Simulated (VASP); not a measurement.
# AlP: Sn into a neighbouring P vacancy, part 2 of 4

How hard is this move in AlP: Sn into a neighbouring P vacancy? Both ends are relaxed first, then a band of images between them. The start is a cell from a database of measured crystal structures.

VASP 6.6.1, plane waves and PAW; the level of theory is named at each step.

So far. Step 2 (Relax the host): The run ended after 3 ionic steps, 0.010 eV below its first step, once forces and stress met EDIFFG = -0.02.

The database entry behind the starting cell differs from later determinations by our own check (0.1 to 0.3 % short, probably kX units), so it need not match the best structure at ambient conditions.

**3. Relax the start**

This step: PBE, spin-polarised, with small moments to start from; plane waves and PAW (Sn, P, Al) (VASP 6.6.1).

System of this step: Al8SnP6. The cell holds 15 atoms: 1 Sn, 6 P and 8 Al. Cell: a = 7.786 Å, b = 7.786 Å, c = 7.786 Å, α = 60.0°, β = 60.0°, γ = 60.0°. It derives from AlP. Nearest the centre at fractional (0.375, 0.375, 0.625): Al15 at 1.37 Å, Sn1 at 1.96 Å, Al10 at 3.07 Å, Al12 at 3.08 Å, Al13 at 3.09 Å, Al11 at 3.10 Å, P2 at 3.36 Å, P3 at 3.37 Å. The cell carries charge +1.

A path needs two true minima; the start is relaxed with symmetry off.

This cell carries charge +1, set by NELECT and balanced by a uniform background.

INCAR

```
SYSTEM = Al8SnP6
PREC = Normal
ENCUT = 280
EDIFF = 1E-05
NELM = 120
ISMEAR = 0
SIGMA = 0.05
LREAL = Auto
ALGO = Fast
GGA = PE
NELECT = 57
NBANDS = 51
ISPIN = 2
MAGMOM = 0.6 0 0 0 0 0 0 0 0 0.6 0 0 0 0 0.6
LORBIT = 11
LWAVE = .FALSE.
LCHARG = .FALSE.
NCORE = 3
IBRION = 2
NSW = 60
ISIF = 2
EDIFFG = -0.05
POTIM = 0.4
MAXMIX = 40
ISYM = 0
```

POSCAR

```
Al8SnP6
1.0
    0.0000000000      5.5054910584      5.5054910584
    5.5054910584      0.0000000000      5.5054910584
    5.5054910584      5.5054910584      0.0000000000
Sn P Al
1 6 8
Direct
    0.3764648485      0.3747355424      0.8765198740
    0.3798222541      0.8717993073      0.3734666655
    0.3776930272      0.8736313683      0.8744180219
    0.8755104045      0.3764756599      0.3745928460
    0.8751660612      0.3730825263      0.8742421299
    0.8734532154      0.8754843662      0.3766910845
    0.8759678672      0.8740617112      0.8730978211
    0.0046796753     -0.0010225108      0.0000213180
    0.0011758754     -0.0018107764      0.4919618367
    0.0015496444      0.4992398290     -0.0007735356
   -0.0065524846      0.5051807450      0.5025128058
    0.4986685924      0.0037401423      0.0036807093
    0.4982442909      0.0023640644      0.4957686857
    0.4963316754      0.5011863419     -0.0007903224
    0.4982363464      0.5014066647      0.4983316196
```

KPOINTS

```
Automatic mesh
0
Gamma
2 2 2
0 0 0
```

The projector-augmented-wave data sets are Sn, P and Al (PBE family, release 64).

Run with:

```
mpirun -np 3 vasp_std
```

The program printed:

```text
[banner, memory and clock lines left out]
running    3 mpi-ranks, on    1 nodes
 distrk:  each k-point on    3 cores,    1 groups
 distr:  one band on    3 cores,    1 groups

 POSCAR found type information on POSCAR SnP Al
 POSCAR found :  3 types and      15 ions
 LDA part: xc-table for (Slater+PW92), standard interpolation
 POSCAR, INCAR and KPOINTS ok, starting setup
 FFT: planning ... GRIDC
 FFT: planning ... GRID_SOFT
 FFT: planning ... GRID
 WAVECAR not read
 entering main loop
       N       E                     dE             d eps       ncg     rms          rms(c)
DAV:   1     0.957923495299E+02    0.95792E+02   -0.13795E+04  1632   0.535E+02
DAV:   2    -0.642767927609E+02   -0.16007E+03   -0.15038E+03  2051   0.116E+02
DAV:   3    -0.753718646551E+02   -0.11095E+02   -0.10988E+02  2114   0.296E+01
DAV:   4    -0.755542583866E+02   -0.18239E+00   -0.18214E+00  2120   0.463E+00
DAV:   5    -0.755585791103E+02   -0.43207E-02   -0.43198E-02  2205   0.684E-01BRMIX: very serious problems
 the old and the new charge density differ
 old charge density:    58.00000 new   57.00001
    0.127E+01
RMM:   6    -0.724700842179E+02    0.30885E+01   -0.38821E+00  1632   0.411E+00    0.751E+00
RMM:   7    -0.723251622373E+02    0.14492E+00   -0.26264E+00  1636   0.355E+00    0.374E+00
RMM:   8    -0.723202442086E+02    0.49180E-02   -0.61024E-01  1632   0.189E+00    0.284E+00
RMM:   9    -0.722792867102E+02    0.40957E-01   -0.62933E-02  1632   0.840E-01    0.102E+00
RMM:  10    -0.721959346328E+02    0.83352E-01   -0.84172E-02  1632   0.627E-01    0.343E-01
RMM:  11    -0.721956031340E+02    0.33150E-03   -0.85362E-03  1632   0.286E-01    0.225E-01
RMM:  12    -0.721961976389E+02   -0.59450E-03   -0.38753E-03  1632   0.166E-01    0.179E-01
RMM:  13    -0.721964743761E+02   -0.27674E-03   -0.14756E-03  1632   0.106E-01    0.129E-01
RMM:  14    -0.721974640882E+02   -0.98971E-03   -0.10224E-03  1633   0.791E-02    0.111E-01
RMM:  15    -0.721973332590E+02    0.13083E-03   -0.13762E-04  1652   0.363E-02    0.115E-01
RMM:  16    -0.721974341833E+02   -0.10092E-03   -0.69247E-05  1548   0.243E-02    0.146E-01
RMM:  17    -0.721970098888E+02    0.42429E-03   -0.76188E-05  1507   0.209E-02    0.126E-01
RMM:  18    -0.721975937880E+02   -0.58390E-03   -0.99301E-03  2225   0.201E-01    0.209E-01
RMM:  19    -0.721974812530E+02    0.11254E-03   -0.10096E-04  1537   0.273E-02    0.197E-01
RMM:  20    -0.721955955569E+02    0.18857E-02   -0.20352E-03  2036   0.917E-02    0.329E-02
RMM:  21    -0.721956337779E+02   -0.38221E-04   -0.25029E-04  1689   0.326E-02    0.341E-02
RMM:  22    -0.721956429065E+02   -0.91285E-05   -0.29599E-05  1381   0.159E-02
   1 F= -.72195643E+02 E0= -.72186835E+02  d E =-.721956E+02  mag=     0.0017
 curvature:   0.00 expect dE= 0.000E+00 dE for cont linesearch  0.000E+00
 trial: gam= 0.00000 g(F)=  0.154E+01 g(S)=  0.000E+00 ort = 0.000E+00 (trialstep = 0.100E+01)
 search vector abs. value=  0.154E+01
 bond charge predicted
       N       E                     dE             d eps       ncg     rms          rms(c)
DAV:   1    -0.732946023965E+02   -0.10990E+01   -0.69154E+00  1784   0.815E+00    0.186E+00
RMM:   2    -0.730134749370E+02    0.28113E+00   -0.15282E+00  1632   0.309E+00    0.317E+00
RMM:   3    -0.664263427483E+02    0.65871E+01   -0.51421E+00  1705   0.534E+00    0.477E+00
RMM:   4    -0.644313880406E+02    0.19950E+01   -0.62724E-01  1632   0.229E+00    0.526E+00
RMM:   5    -0.611873600145E+02    0.32440E+01   -0.82781E-01  1673   0.251E+00    0.632E+00
RMM:   6    -0.698282354871E+02   -0.86409E+01   -0.48492E+00  1890   0.501E+00    0.298E+00
RMM:   7    -0.708742515482E+02   -0.10460E+01   -0.38569E-01  1649   0.150E+00    0.186E+00
RMM:   8    -0.720428266598E+02   -0.11686E+01   -0.72440E-01  1747   0.189E+00    0.131E+00
RMM:   9    -0.714692413328E+02    0.57359E+00   -0.18107E-01  1660   0.111E+00    0.146E+00
RMM:  10    -0.715799012723E+02   -0.11066E+00   -0.14250E-02  1632   0.359E-01    0.134E+00
RMM:  11    -0.732199030495E+02   -0.16400E+01   -0.39643E+00  2166   0.296E+00    0.854E-01
RMM:  12    -0.732508123514E+02   -0.30909E-01   -0.13764E-01  1669   0.460E-01    0.905E-01
RMM:  13    -0.732547179389E+02   -0.39056E-02   -0.12017E-02  1649   0.232E-01    0.901E-01
RMM:  14    -0.732489554958E+02    0.57624E-02   -0.52818E-03  1636   0.174E-01    0.907E-01
RMM:  15    -0.732485321880E+02    0.42331E-03   -0.44265E-04  1634   0.638E-02    0.911E-01
RMM:  16    -0.732485142271E+02    0.17961E-04   -0.59066E-05  1395   0.239E-02    0.913E-01
RMM:  17    -0.732479834314E+02    0.53080E-03   -0.83493E-05  1413   0.195E-02    0.913E-01
RMM:  18    -0.732487522552E+02   -0.76882E-03   -0.18280E-03  1691   0.689E-02    0.908E-01
RMM:  19    -0.732605809642E+02   -0.11829E-01   -0.37785E-02  2313   0.344E-01    0.991E-01
RMM:  20    -0.732618974860E+02   -0.13165E-02   -0.98053E-04  1685   0.563E-02    0.103E+00
RMM:  21    -0.732494898797E+02    0.12408E-01   -0.18609E-02  2192   0.234E-01    0.902E-01
RMM:  22    -0.732192037059E+02    0.30286E-01   -0.26795E-02  2300   0.284E-01    0.880E-01
RMM:  23    -0.732170266787E+02    0.21770E-02   -0.64157E-04  1682   0.526E-02    0.888E-01
RMM:  24    -0.732022178808E+02    0.14809E-01   -0.60285E-03  2052   0.141E-01    0.904E-01
RMM:  25    -0.732093806661E+02   -0.71628E-02   -0.46437E-03  2003   0.151E-01    0.909E-01
RMM:  26    -0.732094428797E+02   -0.62214E-04   -0.34958E-04  1653   0.393E-02    0.915E-01
RMM:  27    -0.732167628437E+02   -0.73200E-02   -0.17829E-03  1748   0.693E-02    0.888E-01
RMM:  28    -0.732128929352E+02    0.38699E-02   -0.53376E-04  1610   0.386E-02    0.904E-01
RMM:  29    -0.732335701344E+02   -0.20677E-01   -0.23747E-02  2340   0.253E-01    0.800E-01
RMM:  30    -0.732574090497E+02   -0.23839E-01   -0.15285E-01  2554   0.657E-01    0.590E-01
[...]
RMM:  37    -0.732487645029E+02    0.24474E-02   -0.16839E-03  2131   0.845E-02    0.581E-01
RMM:  38    -0.732467516616E+02    0.20128E-02   -0.17729E-03  2123   0.878E-02    0.522E-01
RMM:  39    -0.732493823033E+02   -0.26306E-02   -0.23368E-03  2143   0.961E-02    0.444E-01
RMM:  40    -0.732603334223E+02   -0.10951E-01   -0.91957E-03  2389   0.196E-01    0.359E-01
RMM:  41    -0.732592296520E+02    0.11038E-02   -0.26331E-03  2154   0.997E-02    0.271E-01
RMM:  42    -0.732614988987E+02   -0.22692E-02   -0.84345E-03  2320   0.172E-01    0.348E-01
RMM:  43    -0.732627572135E+02   -0.12583E-02   -0.16649E-03  1969   0.668E-02    0.412E-01
RMM:  44    -0.732632268239E+02   -0.46961E-03   -0.98227E-05  1579   0.240E-02    0.415E-01
RMM:  45    -0.732641860503E+02   -0.95923E-03   -0.82724E-04  1825   0.530E-02    0.358E-01
RMM:  46    -0.732652347209E+02   -0.10487E-02   -0.37428E-04  1786   0.400E-02    0.374E-01
RMM:  47    -0.732654403159E+02   -0.20560E-03   -0.37796E-05  1416   0.151E-02    0.380E-01
RMM:  48    -0.732654409926E+02   -0.67672E-06   -0.45015E-06  1156   0.680E-03
   2 F= -.73265441E+02 E0= -.73261484E+02  d E =-.106980E+01  mag=     0.4338
[... from here on, the cycles between the ionic steps are left out ...]
   3 F= -.73500939E+02 E0= -.73494045E+02  d E =-.130530E+01  mag=    -0.8230
   4 F= -.73528974E+02 E0= -.73522725E+02  d E =-.133333E+01  mag=    -0.4689
   5 F= -.73657392E+02 E0= -.73650009E+02  d E =-.128418E+00  mag=    -0.5567
   6 F= -.73761153E+02 E0= -.73756556E+02  d E =-.232179E+00  mag=    -0.7213
   7 F= -.73890916E+02 E0= -.73887545E+02  d E =-.129763E+00  mag=    -0.2831
   8 F= -.74201540E+02 E0= -.74197926E+02  d E =-.440387E+00  mag=    -0.2350
   9 F= -.72388058E+02 E0= -.72384741E+02  d E =0.137309E+01  mag=    -0.0080
  10 F= -.74218796E+02 E0= -.74214374E+02  d E =-.457643E+00  mag=     0.0037
  11 F= -.74229294E+02 E0= -.74226190E+02  d E =-.468141E+00  mag=    -0.0089
  12 F= -.74233936E+02 E0= -.74230700E+02  d E =-.472783E+00  mag=     0.0243
  13 F= -.74331757E+02 E0= -.74329090E+02  d E =-.978218E-01  mag=     0.0103
  14 F= -.74340427E+02 E0= -.74337759E+02  d E =-.106491E+00  mag=     0.0049
  15 F= -.74426754E+02 E0= -.74425295E+02  d E =-.863267E-01  mag=     0.0006
  16 F= -.74483564E+02 E0= -.74482558E+02  d E =-.143137E+00  mag=     0.0027
  17 F= -.74485303E+02 E0= -.74484135E+02  d E =-.144876E+00  mag=     0.0003
  18 F= -.74502038E+02 E0= -.74500727E+02  d E =-.167344E-01  mag=     0.0006
  19 F= -.74507675E+02 E0= -.74506193E+02  d E =-.223718E-01  mag=    -0.0003
  20 F= -.74512828E+02 E0= -.74511076E+02  d E =-.515298E-02  mag=     0.0003
  21 F= -.74514127E+02 E0= -.74512163E+02  d E =-.645238E-02  mag=    -0.0002
 curvature:  -1.73 expect dE=-0.227E-02 dE for cont linesearch -0.755E-06
 trial: gam= 0.25050 g(F)=  0.131E-02 g(S)=  0.000E+00 ort =-0.528E-04 (trialstep = 0.170E+01)
 search vector abs. value=  0.169E-02
 bond charge predicted
       N       E                     dE             d eps       ncg     rms          rms(c)
DAV:   1    -0.745153802792E+02   -0.12619E-02   -0.39247E-02  1672   0.583E-01    0.103E-01
RMM:   2    -0.745156114551E+02   -0.23118E-03   -0.30872E-03  1632   0.177E-01    0.935E-02
RMM:   3    -0.745156259975E+02   -0.14542E-04   -0.41625E-04  1632   0.769E-02    0.438E-02
RMM:   4    -0.745156248242E+02    0.11733E-05   -0.77399E-05  1623   0.339E-02
  22 F= -.74515625E+02 E0= -.74513530E+02  d E =-.149734E-02  mag=     0.0007
 trial-energy change:   -0.001497  1 .order   -0.001486   -0.002212   -0.000761
 step:   2.5940(harm=  2.5940)  dis= 0.00877  next Energy=   -74.515813 (dE=-0.169E-02)
 reached required accuracy - stopping structural energy minimisation
```

The job ended after 3.1 min (3 MPI ranks of Intel Xeon 6975P-C (Granite Rapids), shared host; peak memory 0.48 GiB; 9.3 min of CPU time).

Parts of OUTCAR (step 3):

```text
NELECT = 57

 ion  position               nearest neighbor table
   1  0.376  0.375  0.877-  14 2.35  12 2.36  10 2.38  15 2.40
   2  0.380  0.872  0.373-  12 2.35  15 2.35  13 2.36   9 2.41
   3  0.378  0.874  0.874-  14 2.37   8 2.37  13 2.41  12 2.42
   4  0.876  0.376  0.375-  11 2.38  10 2.39  15 2.40   9 2.41
   5  0.875  0.373  0.874-  11 2.36   8 2.38  10 2.40  14 2.41
   6  0.873  0.875  0.377-   9 2.33  11 2.35  13 2.39   8 2.39
   7  0.876  0.874  0.873-  10 2.38  12 2.40   8 2.42   9 2.42
   8  0.005  0.999  0.000-   3 2.37   5 2.38   6 2.39   7 2.42
   9  0.001  0.998  0.492-   6 2.33   4 2.41   2 2.41   7 2.42
  10  0.002  0.499  0.999-   7 2.38   1 2.38   4 2.39   5 2.40
  11  0.993  0.505  0.503-   6 2.35   5 2.36   4 2.38
  12  0.499  0.004  0.004-   2 2.35   1 2.36   7 2.40   3 2.42
  13  0.498  0.002  0.496-   2 2.36   6 2.39   3 2.41
  14  0.496  0.501  0.999-   1 2.35   3 2.37   5 2.41
  15  0.498  0.501  0.498-   2 2.35   4 2.40   1 2.40

 Found      8 irreducible k-points:

   k-points           NKPTS =      8   k-points in BZ     NKDIM =      8   number of bands    NBANDS=     51

   dimension x,y,z NGX =    32 NGY =   32 NGZ =   32
   dimension x,y,z NGXF=    64 NGYF=   64 NGZF=   64

   ENCUT  =  280.0 eV  20.58 Ry    4.54 a.u.  10.62 10.62 10.62*2*pi/ulx,y,z

 E-fermi :   4.7786

 spin component 1
 k-point     1 :       0.0000    0.0000    0.0000
  band No.  band energies     occupation
    ...
     24       3.5778      1.00000
     25       3.6405      1.00000
     26       3.6964      1.00000
     27       4.5125      1.00000
     28       4.5970      1.00000
     29       5.5361      0.00000
     30       5.7182      0.00000
     31       6.0524      0.00000
     32       6.2074      0.00000
     33       6.3103      0.00000
    ...

 k-point     2 :       0.5000    0.0000    0.0000
  band No.  band energies     occupation
    ...
     25       3.1225      1.00000
     26       3.5421      1.00000
     27       3.5475      1.00000
     28       3.9981      1.00000
     29       4.0802      1.00000
     30       5.1140      0.00000
     31       5.6225      0.00000
     32       6.4730      0.00000
     33       6.7496      0.00000
     34       6.8956      0.00000
    ...

 k-point     3 :       0.0000    0.5000    0.0000
  band No.  band energies     occupation
    ...
     25       3.1282      1.00000
     26       3.5581      1.00000
     27       3.5652      1.00000
     28       3.9894      1.00000
     29       4.0125      1.00000
     30       5.1187      0.00000
     31       5.6417      0.00000
     32       6.4631      0.00000
     33       6.7589      0.00000
     34       6.8982      0.00000
    ...

 k-point     4 :       0.0000    0.0000    0.5000
  band No.  band energies     occupation
    ...
     24       3.0219      1.00000
     25       3.0540      1.00000
     26       3.2039      1.00000
     27       3.2730      1.00000
     28       4.2618      1.00000
     29       5.3030      0.00000
     30       5.3301      0.00000
     31       5.7850      0.00000
     32       6.3723      0.00000
     33       6.6295      0.00000
    ...

  Total       -9.3302233     -9.3344877    -13.9028698      1.4931859      0.0989213     -0.1172076
  in kB      -44.7903481    -44.8108198    -66.7416373      7.1681369      0.4748783     -0.5626628
  external PRESSURE =     -52.1142684 kB  Pullay stress =       0.0000000 kB

  energy-cutoff  :      280.00
  volume of cell :      333.75
      direct lattice vectors                 reciprocal lattice vectors
     0.000000000  5.505491058  5.505491058    -0.090818420  0.090818420  0.090818420
     5.505491058  0.000000000  5.505491058     0.090818420 -0.090818420  0.090818420
     5.505491058  5.505491058  0.000000000     0.090818420  0.090818420 -0.090818420

 POSITION                                       TOTAL-FORCE (eV/Angst)
 -----------------------------------------------------------------------------------
      6.87255      6.87595      4.31196         0.019804      0.015788      0.028335
      6.94208      4.20262      6.88293        -0.005399     -0.011320     -0.000586
      9.55466      6.81789      6.88200         0.013359      0.005759     -0.003047
      4.18565      6.93963      6.86828         0.001311     -0.004579      0.001003
      6.82043      9.56885      6.86420         0.007540     -0.001674      0.008312
      6.88270      6.87575      9.67315        -0.004958     -0.002297      0.037435
      9.63234      9.63200      9.69984        -0.008061      0.008734     -0.021288
      0.01563      0.03310      0.03133        -0.010406     -0.024903     -0.007625
      2.71395      2.73195      0.02918         0.030703      0.009555      0.001671
      2.98033      5.27064      7.98946        -0.011978      0.008811      0.009737
      5.46273      2.79120      2.88214        -0.009863      0.005792      0.002769
      5.26991      2.98316      7.98431         0.007469     -0.010048      0.006375
      2.82899      5.42408      2.93045        -0.014533      0.017208     -0.020893
      3.16929      3.16673      5.47684        -0.005490     -0.005821     -0.021064
      5.08511      5.08550      5.48552        -0.009500     -0.011003     -0.021134
 -----------------------------------------------------------------------------------
    total drift:                                0.012174     -0.001680     -0.021620

  FREE ENERGIE OF THE ION-ELECTRON SYSTEM (eV)
  ---------------------------------------------------
  free  energy   TOTEN  =       -74.5156248242 eV

  energy  without entropy=      -74.5114359758  energy(sigma->0) =      -74.51353040

 total charge
# of ion       s       p       d       tot
------------------------------------------
    1        1.499   1.311   0.066   2.876
    2        1.032   1.515   0.000   2.547
    3        1.032   1.514   0.000   2.546
    4        1.031   1.518   0.000   2.549
    5        1.031   1.518   0.000   2.549
    6        1.015   1.566   0.000   2.582
    7        1.017   1.561   0.000   2.577
    8        0.388   0.378   0.000   0.766
    9        0.388   0.378   0.000   0.767
   10        0.410   0.364   0.000   0.773
   11        0.424   0.311   0.000   0.735
   12        0.410   0.364   0.000   0.773
   13        0.426   0.306   0.000   0.732
   14        0.437   0.308   0.000   0.745
   15        0.437   0.309   0.000   0.746
--------------------------------------------------
tot         10.977  13.223   0.066  24.265

 magnetization (x)
# of ion       s       p       d       tot
------------------------------------------
    1       -0.000   0.000   0.000   0.000
    2        0.000   0.000   0.000   0.000
    3        0.000   0.000   0.000   0.000
    4       -0.000  -0.000   0.000  -0.000
    5        0.000   0.000   0.000   0.000
    6        0.000   0.000   0.000   0.000
    7        0.000   0.000   0.000   0.000
    8       -0.000  -0.000   0.000  -0.000
    9       -0.000   0.000   0.000  -0.000
   10        0.000  -0.000   0.000   0.000
   11       -0.000   0.000   0.000   0.000
   12        0.000  -0.000   0.000  -0.000
   13       -0.000  -0.000   0.000  -0.000
   14        0.000   0.000   0.000   0.000
   15       -0.000  -0.000   0.000  -0.000
--------------------------------------------------
tot          0.000   0.000   0.000   0.000

[... 1 part as in an earlier step ...]

[... 10 further parts left out ...]
```

CONTCAR:

```
Al8SnP6
   1.00000000000000
     0.0000000000000000    5.5054910583999996    5.5054910583999996
     5.5054910583999996    0.0000000000000000    5.5054910583999996
     5.5054910583999996    5.5054910583999996    0.0000000000000000
  Sn              P               Al
     1     6     8
Direct
     0.3919141299533821    0.3912968972928169    0.8570112315957591
     0.3763033842189492    0.8738900617466914    0.3870468444434825
     0.3764634599966379    0.8735611257737831    0.8619165836236711
     0.8738783500647477    0.3736541912120527    0.3866142700687160
     0.8730027451272234    0.3737880618510764    0.8650526910899742
     0.8778686264563625    0.8791316807338997    0.3710205631693348
     0.8808930253189369    0.8809552099941559    0.8686327935470124
     0.0044319475758596    0.0012596354909168    0.0015798055560656
     0.0042853457468503    0.0010155237866710    0.4919373119820519
     0.9335919792792002    0.5175875971602399    0.0237500797596596
     0.0191273049070608    0.5043749599618464    0.4878573518598146
     0.5174437569458344    0.9328012122312057    0.0244083167295924
     0.5018205324080136    0.0304580235192749    0.4833914670374229
     0.4971659023315423    0.4976294698252245    0.0780295311642595
     0.4982208033693942    0.4981513311201548    0.4254927183731912
```

The data set Sn keeps the semicore shell frozen, which is cheaper and a little less accurate.

(Continued in part 3 of 4.)

[Lines on the potential files, build, host, timing and source positions are cut from VASP's logs without a mark.]

[Logs are printed without paths, hosts, clocks, repeated set-up lines and the standing remarks that a program may print on its own settings, such as how far it seeks lower states.]

[Hosts, paths, dates, database ids (printed as entryN), source tags and the programs' standing remarks are cut or masked in the printed files.]

[Runs that stopped without an error message from VASP are left out.]
